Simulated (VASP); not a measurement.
# Gap, carriers and strain in NaCl, part 6 of 6

The runs below take NaCl at its given cell and follow the band edges through several levels. The start is a computed cell from the Materials Project.

VASP 6.6.1, plane waves and PAW; the level of theory is named at each step.

So far, least gap on mesh and path (eV): step 3 (bands on a dense mesh) 3.83; step 8 (bands on the mesh of the strain series) 3.83; step 10 (bands of the strained cell, strain hydrostatic -0.5 %) 3.88; step 12 (bands of the strained cell, strain hydrostatic 0.5 %) 3.79; step 14 (bands of the strained cell, strain along x -0.5 %) 3.83.

### 15. Strained cell, atoms relaxed, strain along x 0.5 %

Level of this step: PBEsol; plane waves and PAW (Na_pv, Cl) (VASP).

File INCAR:

```
SYSTEM = NaCl
PREC = Accurate
ENCUT = 400
EDIFF = 1E-06
NELM = 100
ISMEAR = 0
SIGMA = 0.02
LREAL = .FALSE.
ALGO = Normal
GGA = PS
NBANDS = 13
LORBIT = 11
LWAVE = .FALSE.
LCHARG = .FALSE.
KPAR = 4
IBRION = 2
NSW = 30
ISIF = 2
EDIFFG = -0.003
```

File POSCAR:

```
NaCl
1.0
    3.5197009500      0.0000000000      0.0000000000
    0.0000000000      3.5021900000      0.0000000000
    0.0000000000      0.0000000000      3.5021900000
Na Cl
1 1
Direct
    0.0000000000      0.0000000000      0.0000000000
    0.5000000000      0.5000000000      0.5000000000
```

File KPOINTS:

```
Automatic mesh
0
Gamma
8 8 8
0 0 0
```

Potentials, in the order of the species: Na_pv and Cl (PBE family, release 64).

The run is started by

```bash
> mpirun -np 4 vasp_std
```

The program printed:

```text
[... set-up lines as in an earlier step ...]
 entering main loop
       N       E                     dE             d eps       ncg     rms          rms(c)
DAV:   1     0.837663401475E+02    0.83766E+02   -0.63444E+03  2005   0.922E+02
DAV:   2    -0.240137289454E+00   -0.84006E+02   -0.76272E+02  2172   0.237E+02
DAV:   3    -0.682930324892E+01   -0.65892E+01   -0.65508E+01  2455   0.662E+01
DAV:   4    -0.693484507495E+01   -0.10554E+00   -0.10550E+00  2150   0.922E+00
[...]
DAV:  10    -0.672111911503E+01   -0.23678E-04   -0.22184E-04  2115   0.913E-02    0.231E-02
DAV:  11    -0.672111599480E+01    0.31202E-05   -0.12286E-05  2270   0.271E-02    0.621E-03
DAV:  12    -0.672111606144E+01   -0.66636E-07   -0.99280E-07  2160   0.692E-03
   1 F= -.67211161E+01 E0= -.67211161E+01  d E =-.672112E+01
[...]
reached required accuracy - stopping structural energy minimisation
```

Elapsed: 4.6 s, on 4 MPI ranks of AMD EPYC 9R14 (Zen 4), shared host; peak memory 0.47 GiB; 15 s of CPU time.

OUTCAR, selected parts (step 15):

```text
  Total       -0.4696465     -0.3726744     -0.3726744      0.0000000      0.0000000      0.0000000
  in kB      -17.4299659    -13.8310446    -13.8310446      0.0000000      0.0000000      0.0000000
  external PRESSURE =     -15.0306850 kB  Pullay stress =       0.0000000 kB

 POSITION                                       TOTAL-FORCE (eV/Angst)
 -----------------------------------------------------------------------------------
      0.00000      0.00000      0.00000         0.000000      0.000000      0.000000
      1.75985      1.75110      1.75110         0.000000      0.000000      0.000000
 -----------------------------------------------------------------------------------
    total drift:                                0.000000     -0.000000     -0.000000

  FREE ENERGIE OF THE ION-ELECTRON SYSTEM (eV)
  ---------------------------------------------------
  free  energy   TOTEN  =        -6.7211160614 eV

  energy  without entropy=       -6.7211160614  energy(sigma->0) =       -6.72111606

[... 2 parts as in an earlier step ...]

[... 2 further parts left out ...]
[key lines of the parts left out:]
E-fermi :   0.4353
```

The forces vanish from the start, and no atom moves.

### 16. Bands of the strained cell, strain along x 0.5 %

INCAR: that of step 15 with these lines changed.

```diff
@@ -10,3 +10,3 @@
 GGA = PS
-NBANDS = 13
+NBANDS = 19
 LORBIT = 11
@@ -15,5 +15,2 @@
 KPAR = 4
-IBRION = 2
-NSW = 30
 ISIF = 2
-EDIFFG = -0.003
```

POSCAR is that of step 15.

KPOINTS is that of step 15.

File KPOINTS_OPT:

```
Line mode
16
Line-mode
Reciprocal
  0.00000000   0.00000000   0.00000000 GAMMA
  0.00000000   0.00000000   0.50000000 X

  0.00000000   0.00000000   0.50000000 X
  0.00000000   0.50000000   0.50000000 M

  0.00000000   0.50000000   0.50000000 M
  0.00000000   0.00000000   0.00000000 GAMMA

  0.00000000   0.00000000   0.00000000 GAMMA
  0.50000000   0.00000000   0.00000000 Z

  0.50000000   0.00000000   0.00000000 Z
  0.50000000   0.00000000   0.50000000 R

  0.50000000   0.00000000   0.50000000 R
  0.50000000   0.50000000   0.50000000 A

  0.50000000   0.50000000   0.50000000 A
  0.50000000   0.00000000   0.00000000 Z

  0.00000000   0.00000000   0.50000000 X
  0.50000000   0.00000000   0.50000000 R

  0.00000000   0.50000000   0.50000000 M
  0.50000000   0.50000000   0.50000000 A
```

The run is started by

```bash
> mpirun -np 4 vasp_std
```

The program printed:

```text
[... set-up lines as in an earlier step ...]
 entering main loop
       N       E                     dE             d eps       ncg     rms          rms(c)
DAV:   1     0.976715001605E+02    0.97672E+02   -0.56576E+03  2907   0.624E+02
DAV:   2     0.213781213994E+00   -0.97458E+02   -0.88525E+02  3272   0.206E+02
DAV:   3    -0.684519582272E+01   -0.70590E+01   -0.70007E+01  3528   0.540E+01
DAV:   4    -0.693599999670E+01   -0.90804E-01   -0.90744E-01  3444   0.627E+00
[...]
DAV:   9    -0.672110020877E+01    0.28336E-03   -0.44169E-04  3516   0.110E-01    0.206E-01
DAV:  10    -0.672111639248E+01   -0.16184E-04   -0.14744E-04  3490   0.537E-02    0.176E-02
DAV:  11    -0.672111583692E+01    0.55556E-06   -0.43453E-06  3360   0.122E-02
   1 F= -.67211158E+01 E0= -.67211158E+01  d E =-.603193E-17
 Start KPOINTS_OPT (optional k-point list driver)
k-point batch [1-75\144]
       N       E                     dE             ncg
DAV:   1    -0.415080145434E+04   -0.23328E+05     2924
DAV:   2    -0.113979641130E+05   -0.72472E+04     3175
DAV:   3    -0.119389969948E+05   -0.54103E+03     3478
DAV:   4    -0.119457953135E+05   -0.67983E+01     3518
DAV:   5    -0.119458876974E+05   -0.92384E-01     3353
DAV:   6    -0.119458898874E+05   -0.21901E-02     3499
DAV:   7    -0.119458899514E+05   -0.63994E-04     3518
DAV:   8    -0.119458899532E+05   -0.17549E-05     2663
DAV:   9    -0.119458899534E+05   -0.26313E-06     2169
k-point batch [76-144\144]
       N       E                     dE             ncg
DAV:   1    -0.182143873623E+04   -0.36175E+05     2650
DAV:   2    -0.832640364698E+04   -0.65050E+04     3116
DAV:   3    -0.877708357976E+04   -0.45068E+03     3231
DAV:   4    -0.878246486971E+04   -0.53813E+01     3304
DAV:   5    -0.878253706994E+04   -0.72200E-01     3253
DAV:   6    -0.878253867130E+04   -0.16014E-02     3275
DAV:   7    -0.878253871470E+04   -0.43400E-04     3301
DAV:   8    -0.878253871579E+04   -0.10932E-05     2687
DAV:   9    -0.878253871596E+04   -0.16732E-06     2072
```

Elapsed: 12 s, on 4 MPI ranks; peak memory 0.6 GiB; 44 s of CPU time.

OUTCAR, selected parts (step 16):

```text
  Total       -0.4745248     -0.3777105     -0.3777105      0.0000000      0.0000000      0.0000000
  in kB      -17.6110133    -14.0179485    -14.0179485      0.0000000      0.0000000      0.0000000
  external PRESSURE =     -15.2156368 kB  Pullay stress =       0.0000000 kB

 POSITION                                       TOTAL-FORCE (eV/Angst)
 -----------------------------------------------------------------------------------
      0.00000      0.00000      0.00000         0.000000      0.000000      0.000000
      1.75985      1.75110      1.75110         0.000000      0.000000      0.000000
 -----------------------------------------------------------------------------------
    total drift:                               -0.000000     -0.000000     -0.000000

  FREE ENERGIE OF THE ION-ELECTRON SYSTEM (eV)
  ---------------------------------------------------
  free  energy   TOTEN  =        -6.7211158369 eV

  energy  without entropy=       -6.7211158369  energy(sigma->0) =       -6.72111584

[... 2 parts as in an earlier step ...]

[... 1 further part left out ...]
[key lines of the parts left out:]
E-fermi :   0.4562
```

The run ends at a pressure of -1.52 GPa.

### 17. Deformation of the gap

This step: gap under strain, PBEsol; plane waves and PAW (VASP 6.6.1).

The slopes are differences of the gaps above.

No new run; the numbers come from the runs before.

Linear strain along the axis, or along all three; slopes differ where strain splits an edge or moves it to another point. Gap under strain:

```tsv
strain	gap at -0.5 % (eV)	gap unstrained (eV)	gap at +0.5 % (eV)	slope under compression (eV per unit strain)	slope under tension (eV per unit strain)
hydrostatic	3.882	3.834	3.788	-9.54	-9.28
along x	3.83	3.834	3.808	0.92	-5.16
```

### 18. Orbitals for bands with HSE06

This step: PBE; plane waves and PAW (Na_pv, Cl) (VASP 6.6.1).

The hybrid starts from PBE orbitals, which saves many expensive cycles.

File INCAR:

```
SYSTEM = NaCl
PREC = Accurate
ENCUT = 400
EDIFF = 1E-05
NELM = 100
ISMEAR = 0
SIGMA = 0.02
LREAL = .FALSE.
ALGO = Normal
GGA = PE
NBANDS = 13
LORBIT = 11
LWAVE = .TRUE.
LCHARG = .FALSE.
KPAR = 4
```

POSCAR: that of step 16 with these lines changed.

```diff
@@ -2,3 +2,3 @@
 1.0
-    3.5197009500      0.0000000000      0.0000000000
+    3.5021900000      0.0000000000      0.0000000000
     0.0000000000      3.5021900000      0.0000000000
```

File KPOINTS:

```
Automatic mesh
0
Gamma
4 4 4
0 0 0
```

The run is started by

```bash
> mpirun -np 4 vasp_std
```

The program printed:

```text
[banner, memory and clock lines left out]
running    4 mpi-ranks, on    1 nodes
 distrk:  each k-point on    1 cores,    4 groups
 distr:  one band on    1 cores,    1 groups

 POSCAR found type information on POSCAR NaCl
 POSCAR found :  2 types and       2 ions
 LDA part: xc-table for (Slater+PW92), standard interpolation
 POSCAR, INCAR and KPOINTS ok, starting setup
 FFT: planning ... GRIDC
 FFT: planning ... GRID_SOFT
 FFT: planning ... GRID
 WAVECAR not read
 entering main loop
       N       E                     dE             d eps       ncg     rms          rms(c)
DAV:   1     0.822072245403E+02    0.82207E+02   -0.63947E+03   276   0.916E+02
DAV:   2     0.248976015861E+00   -0.81958E+02   -0.74663E+02   299   0.241E+02
DAV:   3    -0.659411027583E+01   -0.68431E+01   -0.67915E+01   315   0.677E+01
DAV:   4    -0.671813633700E+01   -0.12403E+00   -0.12393E+00   305   0.906E+00
DAV:   5    -0.672048294176E+01   -0.23466E-02   -0.23466E-02   315   0.133E+00    0.226E+00
DAV:   6    -0.649058438593E+01    0.22990E+00   -0.33491E-01   315   0.367E+00    0.162E+00
DAV:   7    -0.645996752715E+01    0.30617E-01   -0.95249E-02   362   0.191E+00    0.112E+00
DAV:   8    -0.645998729378E+01   -0.19767E-04   -0.10420E-02   260   0.970E-01    0.367E-01
DAV:   9    -0.645982806232E+01    0.15923E-03   -0.38017E-04   320   0.152E-01    0.172E-01
DAV:  10    -0.645992303481E+01   -0.94972E-04   -0.21905E-04   270   0.115E-01    0.271E-02
DAV:  11    -0.645992081266E+01    0.22221E-05   -0.75051E-06   266   0.265E-02
   1 F= -.64599208E+01 E0= -.64599208E+01  d E =-.318865E-17
 writing wavefunctions
```

The job ended after 1.8 s (4 MPI ranks; peak memory 0.41 GiB; 4.3 s of CPU time).

OUTCAR, selected parts (step 18):

```text
   k-points           NKPTS =     10   k-points in BZ     NKDIM =     10   number of bands    NBANDS=     13

   NELECT =      14.0000    total number of electrons

 E-fermi :   0.5502

 k-point     1 :       0.0000    0.0000    0.0000
  band No.  band energies     occupation
    ...
      3     -21.6511      2.00000
      4     -12.9424      2.00000
      5      -0.0556      2.00000
      6      -0.0556      2.00000
      7      -0.0556      2.00000
      8       4.4025      0.00000
      9       9.0063      0.00000
     10       9.0063      0.00000
     11      16.1128      0.00000
     12      16.1128      0.00000
    ...

  Total        0.0012417      0.0012417      0.0012417      0.0000000     -0.0000000      0.0000000
  in kB        0.0463136      0.0463136      0.0463136      0.0000000     -0.0000000      0.0000000
  external PRESSURE =       0.0463136 kB  Pullay stress =       0.0000000 kB

  FREE ENERGIE OF THE ION-ELECTRON SYSTEM (eV)
  ---------------------------------------------------
  free  energy   TOTEN  =        -6.4599208127 eV

  energy  without entropy=       -6.4599208127  energy(sigma->0) =       -6.45992081

[... 7 parts as in an earlier step ...]

[... 10 further parts left out ...]
```

A gap read on the k-mesh alone can miss the band edges.

Numbers from this step:

```yaml
bands: 13
irreducible_k_points: 10
symmetry_operations: 48
free_energy_toten: -6.460 eV
fermi_energy: 0.5502 eV
pressure: 0.004631 GPa
gap_on_the_k_mesh: 3.967 eV
least_direct_gap_on_the_k_mesh: 4.458 eV
```

At this level the gap is 3.97 eV on the k-mesh of the self-consistent run, which can miss the band edges.

### 19. Bands with HSE06

This step: HSE06; plane waves and PAW (Na_pv, Cl) (VASP 6.6.1).

A quarter of screened exact exchange corrects much of the semilocal gap error; its cost forces a coarser mesh.

File INCAR:

```
SYSTEM = NaCl
PREC = Accurate
ENCUT = 400
EDIFF = 1E-06
NELM = 100
ISMEAR = 0
SIGMA = 0.02
LREAL = .FALSE.
ALGO = Normal
LHFCALC = .TRUE.
AEXX = 0.25
GGA = PE
HFSCREEN = 0.2
LASPH = .TRUE.
NBANDS = 13
PRECFOCK = Fast
LORBIT = 11
LWAVE = .FALSE.
LCHARG = .FALSE.
KPAR = 4
ISIF = 2
```

POSCAR is that of step 18.

KPOINTS is that of step 18.

File KPOINTS_OPT:

```
Line mode
8
Line-mode
Reciprocal
  0.00000000   0.00000000   0.00000000 GAMMA
  0.00000000   0.50000000   0.00000000 X

  0.00000000   0.50000000   0.00000000 X
  0.50000000   0.50000000   0.00000000 M

  0.50000000   0.50000000   0.00000000 M
  0.00000000   0.00000000   0.00000000 GAMMA

  0.00000000   0.00000000   0.00000000 GAMMA
  0.50000000   0.50000000   0.50000000 R

  0.50000000   0.50000000   0.50000000 R
  0.00000000   0.50000000   0.00000000 X

  0.50000000   0.50000000   0.00000000 M
  0.50000000   0.50000000   0.50000000 R
```

The run starts from files that an earlier step left in the folder.

The run is started by

```bash
> mpirun -np 4 vasp_std
```

The program printed:

```text
[banner, memory and clock lines left out]
running    4 mpi-ranks, on    1 nodes
 distrk:  each k-point on    1 cores,    4 groups
 distr:  one band on    1 cores,    1 groups

 POSCAR found type information on POSCAR NaCl
 POSCAR found :  2 types and       2 ions
 LDA part: xc-table for (Slater+PW92), standard interpolation
 found WAVECAR, reading the header
 POSCAR, INCAR and KPOINTS ok, starting setup
 FFT: planning ... GRIDC
 FFT: planning ... GRID_SOFT
 FFT: planning ... GRID
 reading WAVECAR
 the WAVECAR file was read successfully
 initial charge from wavefunction
 entering main loop
       N       E                     dE             d eps       ncg     rms          rms(c)
DAV:   1    -0.756622987301E+01   -0.75662E+01   -0.15014E-01   260   0.331E+00    0.451E-01
DAV:   2    -0.756722946483E+01   -0.99959E-03   -0.79882E-03   270   0.109E+00    0.328E-01
DAV:   3    -0.756695433712E+01    0.27513E-03   -0.63050E-04   320   0.351E-01    0.197E-01
DAV:   4    -0.756691280598E+01    0.41531E-04   -0.90274E-05   320   0.126E-01    0.119E-01
DAV:   5    -0.756690570962E+01    0.70964E-05   -0.15142E-05   280   0.468E-02    0.702E-02
DAV:   6    -0.756690435308E+01    0.13565E-05   -0.34505E-06   280   0.204E-02    0.408E-02
DAV:   7    -0.756690415588E+01    0.19721E-06   -0.12984E-06   275   0.117E-02
   1 F= -.75669042E+01 E0= -.75669042E+01  d E =-.101646E-19
 Start KPOINTS_OPT (optional k-point list driver)
k-point batch [1-10\48]
       N       E                     dE             ncg
DAV:   1    -0.705464631864E+03   -0.28068E+04      260
DAV:   2    -0.178475017646E+04   -0.10793E+04      270
DAV:   3    -0.187024943341E+04   -0.85499E+02      310
DAV:   4    -0.187223873700E+04   -0.19893E+01      300
DAV:   5    -0.187227776914E+04   -0.39032E-01      335
DAV:   6    -0.187227908366E+04   -0.13145E-02      325
DAV:   7    -0.187227914001E+04   -0.56351E-04      331
DAV:   8    -0.187227914221E+04   -0.21993E-05      291
DAV:   9    -0.187227914230E+04   -0.95667E-07      215
[...]
k-point batch [41-48\48]
       N       E                     dE             ncg
DAV:   1    -0.689929644531E+02   -0.45582E+04      218
DAV:   2    -0.895459532053E+03   -0.82647E+03      243
DAV:   3    -0.955805957976E+03   -0.60346E+02      243
DAV:   4    -0.957201259848E+03   -0.13953E+01      253
DAV:   5    -0.957226302968E+03   -0.25043E-01      263
DAV:   6    -0.957227146941E+03   -0.84397E-03      268
DAV:   7    -0.957227183597E+03   -0.36655E-04      271
DAV:   8    -0.957227185127E+03   -0.15308E-05      237
DAV:   9    -0.957227185205E+03   -0.77944E-07      179
```

Elapsed: 72 s, on 4 MPI ranks; peak memory 0.84 GiB; 4.7 min of CPU time.

From OUTCAR (step 19):

```text
   k-points           NKPTS =     10   k-points in BZ     NKDIM =     64   number of bands    NBANDS=     13

   NELECT =      14.0000    total number of electrons

  exchange ACFDT corr.  =         0.00000000  see jH, gK, PRB 81, 115126

 E-fermi :  -0.3840

 k-point     1 :       0.0000    0.0000    0.0000
  band No.  band energies     occupation
    ...
      3     -24.7432      2.00000
      4     -15.1397      2.00000
      5      -1.0398      2.00000
      6      -1.0398      2.00000
      7      -1.0398      2.00000
      8       4.7989      0.00000
      9       9.4361      0.00000
     10       9.4361      0.00000
     11      16.9111      0.00000
     12      16.9111      0.00000
    ...

  Total       -0.1487866     -0.1487866     -0.1487866     -0.0000000      0.0000000     -0.0000000
  in kB       -5.5495181     -5.5495181     -5.5495181     -0.0000000      0.0000000     -0.0000000
  external PRESSURE =      -5.5495181 kB  Pullay stress =       0.0000000 kB

 POSITION                                       TOTAL-FORCE (eV/Angst)
 -----------------------------------------------------------------------------------
      0.00000      0.00000      0.00000         0.000000      0.000000      0.000000
      1.75110      1.75110      1.75110         0.000000      0.000000      0.000000
 -----------------------------------------------------------------------------------
    total drift:                               -0.000001     -0.000001     -0.000001

  FREE ENERGIE OF THE ION-ELECTRON SYSTEM (eV)
  ---------------------------------------------------
  free  energy   TOTEN  =        -7.5669041559 eV

  energy  without entropy=       -7.5669041559  energy(sigma->0) =       -7.56690416

[... 7 parts as in an earlier step ...]

[... 9 further parts left out ...]
```

The k-mesh is coarse for exact exchange; levels may shift by about 0.1 eV on a finer one.

Numbers from this step:

```
electronic steps                  : 7
free energy (TOTEN)               : -7.567 eV
Fermi energy                      : -0.384 eV
pressure                          : -0.5550 GPa
least gap on mesh and path        : 5.306 eV
least direct gap on mesh and path : 5.839 eV
```

The electronic bands at the labelled points (eV, zero at the valence-band top; v1 is the highest filled band, c1 the lowest empty one):

```tsv
point	v3	v2	v1	c1	c2	c3	c4
Γ	-0.53	-0.53	-0.53	5.31	9.94	9.94	17.42
0.57 of the way	-2.29	-0.38	-0.38	6.98	10.85	10.87	14.34
X	-3.14	-0.28	-0.28	8.30	10.11	11.98	13.41
0.43 of the way	-2.89	-1.24	-0.17	8.69	9.40	12.35	12.87
M	-2.44	-2.44	0.00	6.86	11.36	12.59	12.59
0.43 of the way	-2.08	-1.81	-0.22	8.07	9.90	12.03	13.49
Γ	-0.53	-0.53	-0.53	5.31	9.94	9.94	17.43
0.43 of the way	-1.62	-1.26	-1.26	8.05	11.13	11.13	13.09
R	-2.00	-2.00	-2.00	8.45	8.45	8.45	13.28
0.57 of the way	-2.67	-1.16	-1.03	8.63	10.21	10.27	13.81
X	-3.14	-0.28	-0.28	8.30	10.11	11.98	13.41
jump to M	-2.44	-2.44	0.00	6.86	11.36	12.59	12.59
0.57 of the way	-2.18	-2.18	-1.31	7.68	9.51	9.51	14.61
R	-2.00	-2.00	-2.00	8.45	8.45	8.45	13.28
```

Of the projections kept (Na, Cl), the largest for each band there; the rest of the weight can lie on other orbitals:

```tsv
point	v3	v2	v1	c1	c2	c3	c4
Γ	Cl 0.99	Cl 0.99	Cl 0.99	Na 0.61	-	-	Na 0.68
X	Cl 0.94	Cl 1.00	Cl 1.00	Na 0.51	Cl 0.51	-	Na 1.00
M	Cl 0.98	Cl 0.98	Cl 1.00	Na 1.00	Cl 1.00	Cl 0.57	Cl 0.57
Γ	Cl 0.99	Cl 0.99	Cl 0.99	Na 0.61	-	-	Na 0.68
R	Cl 1.00	Cl 1.00	Cl 1.00	Na 1.00	Na 1.00	Na 1.00	Na 1.00
X	Cl 0.94	Cl 1.00	Cl 1.00	Na 0.51	Cl 0.51	-	Na 1.00
```

The electronic bands as a text plot (rows in eV, shown from -3.1 to 11.3 only):

```
   11.0 |   +++       +  +     +     ++++             +    +
   10.4 |  ++ +++    +       +++++ ++    ++        +++   +  +
    9.8 |++      +  +     +++   +++                    ++    +
    9.2 |         ++                       +     +++  +       +
    8.6 |        +++                     ++++++++++ ++ ++      ++
    8.0 |      ++   +     +++          ++        +++     +    +
    7.4 |     +      +   +   ++                             ++
    6.8 |    +        +++            ++                   ++
    6.2 |   +                  +
    5.6 |+++                    +++++
    5.0 |
    4.4 |
    3.8 |
    3.2 |
    2.6 |
    2.0 |
    1.4 |
    0.8 |
    0.2 |           ********                              *
   -0.4 |***********        *********                 **** *
   -1.0 |  *      **           *** ******           ***     **
   -1.6 |   *       *       ***        *****    ****          **
   -2.2 |    *       ********              *********      *******
   -2.8 |     ********                              ******
         Γ      X      M          Γ            R        X|M     R
```

At this level the gap is 5.31 eV.

### 20. What came out

```json
{
  "gap, PBEsol": "3.83 eV",
  "gap with spin-orbit coupling": "3.83 eV",
  "gap, HSE06 without spin-orbit coupling": "5.31 eV",
  "electron masses, over edge bands and x, y, z, with spin-orbit coupling": "0.36 to 0.36 electron masses",
  "hole masses, over edge bands and x, y, z, with spin-orbit coupling": "0.52 to 4.5 electron masses",
  "mean electronic dielectric constant": "2.75"
}
```

What this shows: In this Pm-3m structure, which need not be the stable phase, the PBEsol gap is 3.83 eV and indirect; the smallest direct gap is 4.33 eV. Spin-orbit coupling changes the gap by -0.00 eV. HSE06, on a coarser mesh, gives 5.31 eV, 1.47 eV more. The two step lengths give masses within 0 % of each other, so the edges are near parabolic along x, y and z; other directions were not tested. Stretching all axes by 0.5 % moves the gap by -46 meV. Where a small direct gap sets a mass, a semilocal functional that makes the gap too small makes the mass too light; phonons, excitons and temperature are left out.

[Lines on the potential files, build, host, timing and source positions are cut from VASP's logs without a mark.]

[Logs are printed without paths, hosts, clocks, repeated set-up lines and the standing remarks that a program may print on its own settings, such as how far it seeks lower states.]

[Hosts, paths, dates, database ids (printed as entryN), source tags and the programs' standing remarks are cut or masked in the printed files.]

[In band tables of VASP the shares of atoms and orbitals are scaled to a sum of 1 inside the atoms' spheres.]
